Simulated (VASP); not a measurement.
# Settings for InPd: molecular dynamics at constant energy

InPd, Pm-3m (no. 221), 16 atoms in the cell. PBE, molecular dynamics; PAW potentials In, Pd (PBE set). VASP 6.6.1.

Wanted: spread of the conserved energy within 1 meV/atom; rise of the mean potential energy above the start within 2 meV/atom; mean pressure within 0.5 GPa.

Ensemble: NVE; Temperature set (K): 600.

POSCAR:
```
InPd
1.0
    6.5437695600      0.0000000000      0.0000000000
    0.0000000000      6.5437695600      0.0000000000
    0.0000000000      0.0000000000      6.5437695600
In Pd
8 8
Direct
    0.0000000000      0.0000000000      0.0000000000
    0.0000000000      0.0000000000      0.5000000000
    0.0000000000      0.5000000000      0.0000000000
    0.0000000000      0.5000000000      0.5000000000
    0.5000000000      0.0000000000      0.0000000000
    0.5000000000      0.0000000000      0.5000000000
    0.5000000000      0.5000000000      0.0000000000
    0.5000000000      0.5000000000      0.5000000000
    0.2500000000      0.2500000000      0.2500000000
    0.2500000000      0.2500000000      0.7500000000
    0.2500000000      0.7500000000      0.2500000000
    0.2500000000      0.7500000000      0.7500000000
    0.7500000000      0.2500000000      0.2500000000
    0.7500000000      0.2500000000      0.7500000000
    0.7500000000      0.7500000000      0.2500000000
    0.7500000000      0.7500000000      0.7500000000
```

The series start from Time step (fs): 4; Electronic threshold (eV): 1e-5; Cutoff (eV): 250; k mesh: 2 × 2 × 2; Precision and projection: Accurate, reciprocal space; Electronic algorithm: Normal; Extrapolation between steps: IWAVPR 12, NELMIN 4. Each series keeps the choices made before it, and each single choice may use up half of a tolerance.

## Time step (fs)

| Time step (fs) | Spread of the conserved energy (meV/atom) | Rise of the mean potential energy above the start (meV/atom) | Mean pressure (GPa) | Time (s) |
|---|---|---|---|---|
| 12 | 1.2 | 35.5 | 4.64 | 49 |
| 8 | 0.5 | 35.7 | 4.63 | 65 |
| 6 | 0.3 | 35.8 | 4.63 | 87 |
| 4 | 0.1 | 36.0 | 4.63 | 126 |
| 2 (reference) | 0.0 | 36.1 | 4.63 | 306 |

## Electronic threshold (eV)

| Electronic threshold (eV) | Spread of the conserved energy (meV/atom) | Rise of the mean potential energy above the start (meV/atom) | Mean pressure (GPa) | Time (s) |
|---|---|---|---|---|
| 0.001 | 0.8 | 35.9 | 4.62 | 83 |
| 0.0001 | 0.7 | 35.8 | 4.64 | 102 |
| 1e-5 | 0.5 | 35.7 | 4.63 | 65 |
| 1e-6 | 0.5 | 35.7 | 4.63 | 155 |
| 1e-7 (reference) | 0.5 | 35.7 | 4.63 | 170 |

## Cutoff (eV)

| Cutoff (eV) | Spread of the conserved energy (meV/atom) | Rise of the mean potential energy above the start (meV/atom) | Mean pressure (GPa) | Time (s) |
|---|---|---|---|---|
| 190 | 0.8 | 36.5 | -31.19 | 93 |
| 230 | 0.9 | 36.0 | 0.76 | 79 |
| 250 | 0.8 | 35.9 | 4.62 | 83 |
| 290 | 0.8 | 35.8 | 6.22 | 115 |
| 330 | 0.9 | 35.8 | 5.81 | 104 |
| 370 (reference) | 0.9 | 35.8 | 5.83 | 137 |

## k mesh

| k mesh | Spread of the conserved energy (meV/atom) | Rise of the mean potential energy above the start (meV/atom) | Mean pressure (GPa) | Time (s) |
|---|---|---|---|---|
| 1 × 1 × 1 | 0.9 | 36.2 | 0.17 | 49 |
| 2 × 2 × 2 | 0.9 | 35.8 | 5.81 | 104 |
| 3 × 3 × 3 | 0.9 | 37.3 | 4.84 | 248 |
| 4 × 4 × 4 (reference) | 0.9 | 37.2 | 4.68 | 359 |

## Precision and projection

| Precision and projection | Spread of the conserved energy (meV/atom) | Rise of the mean potential energy above the start (meV/atom) | Mean pressure (GPa) | Time (s) |
|---|---|---|---|---|
| Accurate, reciprocal space | 0.9 | 37.3 | 4.84 | 248 |
| Accurate, Auto | 0.9 | 37.3 | 4.83 | 264 |
| Normal, Auto | 0.8 | 37.1 | 4.85 | 119 |
| Single, Auto | 0.9 | 37.3 | 4.85 | 205 |
| Low, On | no result | no result | no result | 119 |

## Electronic algorithm

| Electronic algorithm | Spread of the conserved energy (meV/atom) | Rise of the mean potential energy above the start (meV/atom) | Mean pressure (GPa) | Time (s) |
|---|---|---|---|---|
| Normal | 0.8 | 37.1 | 4.85 | 119 |
| Fast | 0.9 | 36.6 | 4.79 | 108 |
| VeryFast | 1.0 | 37.1 | 4.85 | 120 |
| All | 3.1 | 37.8 | 4.89 | 152 |

## Extrapolation between steps

| Extrapolation between steps | Spread of the conserved energy (meV/atom) | Rise of the mean potential energy above the start (meV/atom) | Mean pressure (GPa) | Time (s) |
|---|---|---|---|---|
| IWAVPR 12, NELMIN 4 | 0.8 | 37.1 | 4.85 | 119 |
| NELMIN 2 | 0.8 | 37.1 | 4.87 | 98 |
| MAXMIX 40 | 0.7 | 37.0 | 4.84 | 111 |
| IWAVPR 11 | 1.8 | 37.4 | 4.87 | 114 |
| IWAVPR 0 | 4.3 | 35.5 | 4.82 | 160 |
| IWAVPR 13 | 1.8 | 37.5 | 4.87 | 108 |

## Question

The rows run from the loosest to the tightest. For each series: choose the loosest value from which every tighter one stays within half of the tolerance; for a choice without an order, such as the algorithm, keep the first row unless others stay within half of the tolerance and are at least 30 % faster, and then take the fastest.

## Answer

- Time step (fs): 8
- Electronic threshold (eV): 0.001
- Cutoff (eV): 330
- k mesh: 3 × 3 × 3
- Precision and projection: Normal, Auto
- Electronic algorithm: Normal
- Extrapolation between steps: IWAVPR 12, NELMIN 4

## All choices together

| Input | Spread of the conserved energy (meV/atom) | Rise of the mean potential energy above the start (meV/atom) | Mean pressure (GPa) | Time (s) |
|---|---|---|---|---|
| defaults with a 3 fs step (naive) | 0.1 | 34.0 | -0.24 | 42 |
| chosen settings | 0.8 | 37.1 | 4.85 | 119 |
| reference settings throughout | 0.0 | 37.5 | 4.69 | 1533 |

The tolerance is met.

## The input

INCAR:
```
ALGO = Normal ; ANDERSEN_PROB = 0.0
EDIFF = 0.001 ; ENCUT = 330
GGA = PE ; IBRION = 0
ISIF = 2 ; ISMEAR = -1
ISYM = 0 ; KPAR = 4
LASPH = True ; LCHARG = False
LREAL = Auto ; LWAVE = False
MDALGO = 1 ; NELM = 60
NELMIN = 4 ; NSW = 20
POTIM = 8.0 ; PREC = Normal
RANDOM_SEED = 888085 0 0 ; SIGMA = 0.05
TEBEG = 600
```

KPOINTS:
```
Automatic mesh
0
Gamma
  3 3 3
  0 0 0
```

Commands:
```
cat potpaw_PBE.64/In/POTCAR potpaw_PBE.64/Pd/POTCAR > POTCAR
mpirun -np 4 vasp_std > vasp.out
```

Limits: 160 fs of 16 atoms are too short for converged averages.

The chosen input took VASP 6.6.1 119 s on 4 cores (Intel Xeon 6975P-C (Granite Rapids)), a shared host.

## An input that fails: electronic threshold far too loose

It runs to its end, but against the starting run it is off by 1.9 meV/atom in the spread of the conserved energy, 0.8 meV/atom in the rise of the mean potential energy above the start, 0.04 GPa in the mean pressure.

Changed tags against the starting input:
```
- EDIFF = 1e-05
- NELMIN = 4
+ EDIFF = 0.1
```
